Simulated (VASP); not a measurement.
# YBPd3 (P4/mmm) in VASP: notebook

Runs on YBPd3. Level: PBEsol. Tasks: single point.

All numbers are computed with VASP 6.6.1; they aren't measurements. Logs are shortened: lines on timing, memory, paths and dates and some standing lists are left out, and cuts for length are marked.

**1. The cell of the first run**

Symmetry: P4/mmm, No. 123, tetragonal system. The conventional cell has a = 4.339 Å, b = 4.339 Å, c = 4.296 Å, α = 90.00°, β = 90.00°, γ = 90.00°. Within 4.0 Å of Y (site symmetry 4/mmm) lie 12 Pd at 3.05 to 3.07 Å and 8 B at 3.75 Å. Within 2.8 Å of B (site symmetry 4/mmm) lie 6 Pd at 2.15 to 2.17 Å. Pd (site symmetry mmm) has 2 B at 2.17 Å within 2.9 Å. Within 2.8 Å of Pd (site symmetry 4/mmm) lie 2 B at 2.15 Å.

**2. Single point, PBEsol**

INCAR

```
SYSTEM = YBPd3
PREC     = Accurate       ! precision mode
ENCUT    = 520            ! plane-wave cutoff, eV
EDIFF    = 1E-6           ! SCF threshold, eV
ISMEAR   = -1             ! smearing method
SIGMA    = 0.1            ! smearing width, eV
LREAL    = .FALSE.        ! projectors in reciprocal space
LASPH    = .TRUE.         ! aspherical terms in the spheres
NELM     = 100            ! most SCF steps
ALGO     = Normal         ! electronic algorithm
ISIF     = 2              ! what is computed and relaxed
LWAVE    = .FALSE.        ! write WAVECAR
LCHARG   = .TRUE.         ! write CHGCAR
GGA      = PS             ! functional
LELF     = .TRUE.         ! ELF
LVHAR    = .TRUE.       
NBANDS   = 30             ! bands
```

KPOINTS

```
Automatic mesh
0
G
  8 8 8
  0 0 0
```

POSCAR

```
YBPd3
1.0
    4.3394568000      0.0000000000      0.0000000000
    0.0000000000      4.3394568000      0.0000000000
    0.0000000000      0.0000000000      4.2963499299
Y B Pd
1 1 3
Direct
    0.0000000000      0.0000000000      0.0000000000
    0.5000000000      0.5000000000      0.5000000000
    0.0000000000      0.5000000000      0.5000000000
    0.5000000000      0.5000000000      0.0000000000
    0.5000000000      0.0000000000      0.5000000000
```

Potentials or basis: VASP PAW PBE potentials, release 64 (Y_sv, B, Pd).

Started as:

```sh
> cat potpaw_PBE.64/Y_sv/POTCAR potpaw_PBE.64/B/POTCAR potpaw_PBE.64/Pd/POTCAR > POTCAR
> mpirun -np 1 vasp_std > vasp.out
```

OUTCAR:

```text
SYSTEM = YBPd3
   PREC = Accurate
   ENCUT = 520
   EDIFF = 1E-6
   ISMEAR = -1
   LREAL = .FALSE.
   LASPH = .TRUE.
   NELM = 100
   ISIF = 2
   GGA = PS

 ion  position               nearest neighbor table
   1  0.000  0.000  0.000-   3 3.05   5 3.05   3 3.05   5 3.05   3 3.05   3 3.05   5 3.05   5 3.05
                             4 3.07   4 3.07   4 3.07   4 3.07
   2  0.500  0.500  0.500-   4 2.15   4 2.15   5 2.17   3 2.17   5 2.17   3 2.17
   3  0.000  0.500  0.500-   2 2.17   2 2.17   4 3.05   1 3.05   4 3.05   1 3.05   1 3.05   1 3.05
                             4 3.05   4 3.05   5 3.07   5 3.07   5 3.07   5 3.07
   4  0.500  0.500  0.000-   2 2.15   2 2.15   5 3.05   3 3.05   3 3.05   5 3.05   5 3.05   5 3.05
                             3 3.05   3 3.05   1 3.07   1 3.07   1 3.07   1 3.07
   5  0.500  0.000  0.500-   2 2.17   2 2.17   4 3.05   1 3.05   4 3.05   1 3.05   4 3.05   4 3.05
                             1 3.05   1 3.05   3 3.07   3 3.07   3 3.07   3 3.07

  LATTYP: Found a simple tetragonal cell.
 ALAT       =     4.3394568000
 C/A-ratio  =     0.9900662981

  Lattice vectors:

 A1 = (   4.3394568000,   0.0000000000,   0.0000000000)
 A2 = (   0.0000000000,   4.3394568000,   0.0000000000)
 A3 = (   0.0000000000,   0.0000000000,   4.2963499299)

Analysis of symmetry for initial positions (statically):
=====================================================================
 Subroutine PRICEL returns:
 Original cell was already a primitive cell.

 Routine SETGRP: Setting up the symmetry group for a
 simple tetragonal supercell.

 Subroutine GETGRP returns: Found 16 space group operations
 (whereof 16 operations were pure point group operations)
 out of a pool of 16 trial point group operations.

The static configuration has the point symmetry D_4h.

Analysis of symmetry for dynamics (positions and initial velocities):
=====================================================================
 Subroutine PRICEL returns:
 Original cell was already a primitive cell.

 Routine SETGRP: Setting up the symmetry group for a
 simple tetragonal supercell.

 Subroutine GETGRP returns: Found 16 space group operations
 (whereof 16 operations were pure point group operations)
 out of a pool of 16 trial point group operations.

The dynamic configuration has the point symmetry D_4h.

 Subroutine INISYM returns: Found 16 space group operations
 (whereof 16 operations are pure point group operations),
 and found     1 'primitive' translations

----------------------------------------------------------------------------------------

                                     Primitive cell

  volume of cell :      80.9041

  direct lattice vectors                    reciprocal lattice vectors
     4.339456800  0.000000000  0.000000000     0.230443589  0.000000000  0.000000000
     0.000000000  4.339456800  0.000000000     0.000000000  0.230443589  0.000000000
     0.000000000  0.000000000  4.296349930     0.000000000  0.000000000  0.232755715

  length of vectors
     4.339456800  4.339456800  4.296349930     0.230443589  0.230443589  0.232755715

  position of ions in fractional coordinates (direct lattice)
     0.000000000  0.000000000  0.000000000
     0.500000000  0.500000000  0.500000000
     0.000000000  0.500000000  0.500000000
     0.500000000  0.500000000  0.000000000
     0.500000000  0.000000000  0.500000000

  ion indices of the primitive-cell ions
   primitive index   ion index
                 1           1
                 2           2
                 3           3
                 4           4
                 5           5

----------------------------------------------------------------------------------------

 KPOINTS: Automatic mesh

Automatic generation of k-mesh.
 Grid dimensions read from file:
 generate k-points for:    8    8    8

 Generating k-lattice:

  Cartesian coordinates                     Fractional coordinates (reciprocal lattice)
     0.028805449  0.000000000  0.000000000     0.125000000  0.000000000  0.000000000
     0.000000000  0.028805449  0.000000000     0.000000000  0.125000000  0.000000000
     0.000000000  0.000000000  0.029094464     0.000000000  0.000000000  0.125000000

  Length of vectors
     0.028805449  0.028805449  0.029094464

  Shift w.r.t. Gamma in fractional coordinates (k-lattice)
     0.000000000  0.000000000  0.000000000

 Subroutine IBZKPT returns following result:
 ===========================================

 Found     75 irreducible k-points:

 Following reciprocal coordinates:
            Coordinates               Weight
  0.000000  0.000000  0.000000      1.000000
  0.125000  0.000000  0.000000      4.000000
  0.250000  0.000000  0.000000      4.000000
  0.375000  0.000000  0.000000      4.000000
  0.500000  0.000000  0.000000      2.000000
  0.125000  0.125000  0.000000      4.000000
[... 16 lines left out ...]
  0.375000  0.125000  0.125000     16.000000
  0.500000  0.125000  0.125000      8.000000
 [... further k-points ...]
   k-points           NKPTS =     75   k-points in BZ     NKDIM =     75   number of bands    NBANDS=     30
   number of dos      NEDOS =    301   number of ions     NIONS =      5
   total plane-waves  NPLWV =  32768
   dimension x,y,z NGX =    32 NGY =   32 NGZ =   32
   dimension x,y,z NGXF=    64 NGYF=   64 NGZF=   64
   ions per type =               1   1   3
   NGX,Y,Z   is equivalent  to a cutoff of  12.26, 12.26, 12.38 a.u.
   NGXF,Y,Z  is equivalent  to a cutoff of  24.52, 24.52, 24.76 a.u.
 SYSTEM =  YBPd3
   PREC   = accura    normal or accurate (medium, high low for compatibility)
   ISTART =      0    job   : 0-new  1-cont  2-samecut
   ICHARG =      2    charge: 1-file 2-atom 10-const
   ISPIN  =      1    spin polarized calculation?
   LNONCOLLINEAR =      F non collinear calculations
   LSORBIT =      F    spin-orbit coupling
   LASPH  =      T    aspherical Exc in radial PAW
   ENCUT  =  520.0 eV  38.22 Ry    6.18 a.u.   8.07  8.07  7.99*2*pi/ulx,y,z
   NELM   =    100;   NELMIN=  2; NELMDL= -5     # of ELM steps
   EDIFF  = 0.1E-05   stopping-criterion for ELM
   LREAL  =      F    real-space projection
   EDIFFG = 0.1E-04   stopping-criterion for IOM
   NSW    =      0    number of steps for IOM
   IBRION =     -1    ionic relax: 0-MD 1-quasi-New 2-CG
   NFREE  =      0    steps in history (QN), initial steepest desc. (CG)
   ISIF   =      2    stress and relaxation
   ISYM   =      2    0-nonsym 1-usesym 2-fastsym
   POTIM  = 0.5000    time-step for ionic-motion
   TEBEG  =    0.0;   TEEND  =   0.0 temperature during run
   PSTRESS=    0.0 pullay stress
   NELECT =      44.0000    total number of electrons
   NUPDOWN=      -1.0000    fix difference up-down
   EMIN   =  10.00;   EMAX   =-10.00  energy-range for DOS
   EFERMI =   0.00;   METHOD = LEGACY
   ISMEAR =    -1;   SIGMA  =   0.10  broadening in eV -4-tet -1-fermi 0-gaus
   EFERMI_NEDOS =   21; number of points for ismear=-14 and -15
   IALGO  =     38    algorithm
   IMIX   =      4    mixing-type and parameters
     AMIX     =   0.40;   BMIX     =  1.00
     AMIX_MAG =   1.60;   BMIX_MAG =  1.00
  volume/ion in A,a.u.               =      16.18       109.19
  Fermi-wavevector in a.u.,A,eV,Ry     =   1.336295  2.525231 24.295701  1.785684
  Thomas-Fermi vector in A             =   2.464932
   LORBIT       =      0    0 simple, 1 ext, 2 COOP (PROOUT), +10 PAW based schemes
   GGA     = PS    functional components
   LHFCALC =     F    Hartree Fock is set to
   AEXX    =    0.0000 exact exchange contribution
   IVDW    =     0    specifies the selected vdW correction
   LEPSILON=     F    determine dielectric tensor
   LRPA    =     F    only Hartree local field effects (RPA)
 non-spin polarized calculation
  energy-cutoff  :      520.00
  volume of cell :       80.90
 maximum number of plane-waves:      2224
   NGX = 17   NGY = 17   NGZ = 15

 number of electron      43.9999991 magnetization

 Free energy of the ion-electron system (eV)
  ---------------------------------------------------
  ext. energy  EPLUGINS =         0.00000000
  ---------------------------------------------------
  free energy    TOTEN  =       -34.90602625 eV

  energy without entropy =      -34.80493364  energy(sigma->0) =      -34.85547994

 E-fermi :   7.6585     XC(G=0): -12.0340

 val. band max:        7.6561121956   @ k =   0.3750   0.3750   0.3750
 cond. band min:       7.6670823294   @ k =   0.1250   0.0000   0.3750
 fundamental gap:      0.0109701339
 Fermi energy:         7.6584939605

 k-point     1 :       0.0000    0.0000    0.0000
  band No.  band energies     occupation
      1     -35.3955      2.00000
      2     -15.3742      2.00000
      3     -15.3742      2.00000
      4     -15.3741      2.00000
      5      -2.4570      2.00000
      6       1.8283      2.00000
[... 22 lines left out ...]
     29      13.0437      0.00000
     30      13.8274      0.00000

 k-point     2 :       0.1250    0.0000    0.0000
  band No.  band energies     occupation
      1     -35.3951      2.00000
      2     -15.3835      2.00000
      3     -15.3747      2.00000
      4     -15.3747      2.00000
      5      -2.3527      2.00000
      6       1.9449      2.00000
[... 22 lines left out ...]
     29      13.0444      0.00000
     30      13.6550      0.00000

 k-point     3 :       0.2500    0.0000    0.0000
  band No.  band energies     occupation
      1     -35.3943      2.00000
      2     -15.4060      2.00000
      3     -15.3762      2.00000
      4     -15.3760      2.00000
      5      -2.0680      2.00000
      6       2.2531      2.00000
[... 22 lines left out ...]
     29      12.9738      0.00000
     30      13.3674      0.00000

 k-point     4 :       0.3750    0.0000    0.0000
  band No.  band energies     occupation
      1     -35.3934      2.00000
      2     -15.4283      2.00000
      3     -15.3777      2.00000
      4     -15.3773      2.00000
      5      -1.7125      2.00000
      6       2.3420      2.00000
[... 616 lines left out ...]
     29      12.9219      0.00000
     30      13.7167      0.00000

 k-point    23 :       0.3750    0.1250    0.1250
  band No.  band energies     occupation
      1     -35.3929      2.00000
      2     -15.4254      2.00000
      3     -15.3872      2.00000
      4     -15.3831      2.00000
      5      -1.5085      2.00000
      6       2.1999      2.00000
[... 22 lines left out ...]
     29      12.7496      0.00000
     30      13.4139      0.00000

 k-point    24 :       0.5000    0.1250    0.1250
  band No.  band energies     occupation
      1     -35.3926      2.00000
      2     -15.4337      2.00000
      3     -15.3876      2.00000
      4     -15.3833      2.00000
      5      -1.3248      2.00000
      6       1.8930      2.00000
[... 22 lines left out ...]
     29      12.7559      0.00000
     30      13.2705      0.00000

 [... further k-points ...]

------------------------ aborting loop because EDIFF is reached ----------------------------------------

  FORCE on cell =-STRESS in cart. coord.  units (eV):
  Direction    XX          YY          ZZ          XY          YZ          ZX
  --------------------------------------------------------------------------------------
  -------------------------------------------------------------------------------------
  Total       -3.5736036     -3.5736036     -2.9733697      0.0000000      0.0000000     -0.0000000
  in kB      -70.7695727    -70.7695727    -58.8828889      0.0000000      0.0000000     -0.0000000
  external PRESSURE =     -66.8073448 kB  Pullay stress =       0.0000000 kB

 VOLUME and BASIS-vectors are now :
 -----------------------------------------------------------------------------
  energy-cutoff  :      520.00
  volume of cell :       80.90
      direct lattice vectors                 reciprocal lattice vectors
     4.339456800  0.000000000  0.000000000     0.230443589  0.000000000  0.000000000
     0.000000000  4.339456800  0.000000000     0.000000000  0.230443589  0.000000000
     0.000000000  0.000000000  4.296349930     0.000000000  0.000000000  0.232755715

 POSITION                                       TOTAL-FORCE (eV/Angst)
 -----------------------------------------------------------------------------------
      0.00000      0.00000      0.00000         0.000000      0.000000      0.000000
      2.16973      2.16973      2.14817         0.000000      0.000000      0.000000
      0.00000      2.16973      2.14817         0.000000      0.000000      0.000000
      2.16973      2.16973      0.00000         0.000000      0.000000      0.000000
      2.16973      0.00000      2.14817         0.000000      0.000000      0.000000
 -----------------------------------------------------------------------------------
    total drift:                                0.000000     -0.000000     -0.000000

  FREE ENERGIE OF THE ION-ELECTRON SYSTEM (eV)
  ---------------------------------------------------
  free  energy   TOTEN  =       -34.9060262458 eV

  energy  without entropy=      -34.8049336440  energy(sigma->0) =      -34.85547994
```

It took 3.7 min on 1 thread of Oxide Virtual Turin-like, shared host; peak memory 0.29 GiB.

Results:

```
Free energy            : -34.9060 eV
Pressure               : -6.7 GPa
Band gap on the k mesh : zero (bands 22 and 23 overlap by 1.74 eV)
```

Stress tensor (GPa, compression positive):
```
-7.08  0.00  0.00
 0.00 -7.08  0.00
 0.00  0.00 -5.89
```

Caveat: the cell stands under tension; the PAW data sets were made with another functional, which shifts forces and pressure a little.

**3. Single point, PBEsol**

INCAR

```
SYSTEM = YBPd3
PREC     = Accurate       ! precision mode
ENCUT    = 520            ! plane-wave cutoff, eV
EDIFF    = 1E-7           ! SCF threshold, eV
ISMEAR   = -1             ! smearing method
SIGMA    = 0.1            ! smearing width, eV
LREAL    = .False.        ! projectors in reciprocal space
LASPH    = .True.         ! aspherical terms in the spheres
NELM     = 80             ! most SCF steps
ALGO     = Normal         ! electronic algorithm
ISIF     = 2              ! what is computed and relaxed
LWAVE    = .False.        ! write WAVECAR
LCHARG   = .False.        ! write CHGCAR
GGA      = PS             ! functional
NBANDS   = 30             ! bands
```

KPOINTS

```
regular mesh
0
Gamma
  8 8 8
  0 0 0
```

Changes to POSCAR since step 2:

```diff
@@ -2,5 +2,5 @@
 1.0
-    4.3394568000      0.0000000000      0.0000000000
-    0.0000000000      4.3394568000      0.0000000000
-    0.0000000000      0.0000000000      4.2963499299
+    4.3538736000      0.0000000000      0.0000000000
+    0.0000000000      4.3538736000      0.0000000000
+    0.0000000000      0.0000000000      4.2679443884
 Y B Pd
```

Potentials or basis: VASP PAW PBE potentials, release 64 (Y_sv, B, Pd).

Started as:

```sh
> cat potpaw_PBE.64/Y_sv/POTCAR potpaw_PBE.64/B/POTCAR potpaw_PBE.64/Pd/POTCAR > POTCAR
> mpirun -np 1 vasp_std > vasp.out
```

OUTCAR:

```text
SYSTEM = YBPd3
   PREC = Accurate
   ENCUT = 520
   EDIFF = 1E-7
   ISMEAR = -1
   LREAL = .False.
   LASPH = .True.
   NELM = 80
   ISIF = 2
   GGA = PS

 ion  position               nearest neighbor table
   1  0.000  0.000  0.000-   3 3.05   5 3.05   3 3.05   5 3.05   3 3.05   3 3.05   5 3.05   5 3.05
                             4 3.08   4 3.08   4 3.08   4 3.08
   2  0.500  0.500  0.500-   4 2.13   4 2.13   5 2.18   3 2.18   5 2.18   3 2.18
   3  0.000  0.500  0.500-   2 2.18   2 2.18   4 3.05   1 3.05   4 3.05   1 3.05   1 3.05   1 3.05
                             4 3.05   4 3.05   5 3.08   5 3.08   5 3.08   5 3.08
   4  0.500  0.500  0.000-   2 2.13   2 2.13   5 3.05   3 3.05   3 3.05   5 3.05   5 3.05   5 3.05
                             3 3.05   3 3.05   1 3.08   1 3.08   1 3.08   1 3.08
   5  0.500  0.000  0.500-   2 2.18   2 2.18   4 3.05   1 3.05   4 3.05   1 3.05   4 3.05   4 3.05
                             1 3.05   1 3.05   3 3.08   3 3.08   3 3.08   3 3.08

  LATTYP: Found a simple tetragonal cell.
 ALAT       =     4.3538736000
 C/A-ratio  =     0.9802637331

  Lattice vectors:

 A1 = (   4.3538736000,   0.0000000000,   0.0000000000)
 A2 = (   0.0000000000,   4.3538736000,   0.0000000000)
[... 185 lines left out ...]
 fundamental gap:      0.0281297214
 Fermi energy:         7.6595411770

 k-point     1 :       0.0000    0.0000    0.0000
  band No.  band energies     occupation
      1     -35.3954      2.00000
      2     -15.3741      2.00000
      3     -15.3741      2.00000
      4     -15.3738      2.00000
      5      -2.4584      2.00000
      6       1.8270      2.00000
[... 781 lines left out ...]
     29      12.7627      0.00000
     30      13.2487      0.00000

 [... further k-points ...]

------------------------ aborting loop because EDIFF is reached ----------------------------------------

  FORCE on cell =-STRESS in cart. coord.  units (eV):
  Direction    XX          YY          ZZ          XY          YZ          ZX
  --------------------------------------------------------------------------------------
  -------------------------------------------------------------------------------------
  Total       -3.7582525     -3.7582525     -2.5404473      0.0000000      0.0000000      0.0000000
  in kB      -74.4262521    -74.4262521    -50.3095447      0.0000000      0.0000000      0.0000000
  external PRESSURE =     -66.3873497 kB  Pullay stress =       0.0000000 kB

 VOLUME and BASIS-vectors are now :
 -----------------------------------------------------------------------------
  energy-cutoff  :      520.00
  volume of cell :       80.90
      direct lattice vectors                 reciprocal lattice vectors
     4.353873600  0.000000000  0.000000000     0.229680531  0.000000000  0.000000000
     0.000000000  4.353873600  0.000000000     0.000000000  0.229680531  0.000000000
     0.000000000  0.000000000  4.267944388     0.000000000  0.000000000  0.234304834

 POSITION                                       TOTAL-FORCE (eV/Angst)
 -----------------------------------------------------------------------------------
      0.00000      0.00000      0.00000         0.000000      0.000000      0.000000
      2.17694      2.17694      2.13397         0.000000      0.000000      0.000000
      0.00000      2.17694      2.13397         0.000000      0.000000      0.000000
      2.17694      2.17694      0.00000         0.000000      0.000000      0.000000
      2.17694      0.00000      2.13397         0.000000      0.000000      0.000000
 -----------------------------------------------------------------------------------
    total drift:                                0.000000     -0.000000     -0.000000

  FREE ENERGIE OF THE ION-ELECTRON SYSTEM (eV)
  ---------------------------------------------------
  free  energy   TOTEN  =       -34.9000076821 eV

  energy  without entropy=      -34.7988070966  energy(sigma->0) =      -34.84940739
```

stdout:

```text
POSCAR found type information on POSCAR Y B Pd
 POSCAR found :  3 types and       5 ions
 scaLAPACK will be used
 -----------------------------------------------------------------------------
|                                                                             |
|                                                                             |
|     You enforced a specific xc type in the INCAR file but a different       |
|     I HOPE YOU KNOW WHAT YOU ARE DOING!                                     |
|                                                                             |
 -----------------------------------------------------------------------------

 LDA part: xc-table for (Slater+PW92), standard interpolation
 POSCAR, INCAR and KPOINTS ok, starting setup
 FFT: planning ... GRIDC
 FFT: planning ... GRID_SOFT
 FFT: planning ... GRID
 WAVECAR not read
 entering main loop
```

It took 4.2 min on 1 thread of Oxide Virtual Turin-like, shared host; peak memory 0.29 GiB.

Results:

| Quantity | Value |
| --- | --- |
| Free energy | -34.9000 eV |
| Pressure | -6.6 GPa |
| Band gap on the k mesh | zero (bands 22 and 23 overlap by 1.69 eV) |

Caveat: the cell stands under tension; the PAW data sets were made with another functional, which shifts forces and pressure a little.

The gap in the log of VASP goes by the Fermi energy; the results here count the filled bands.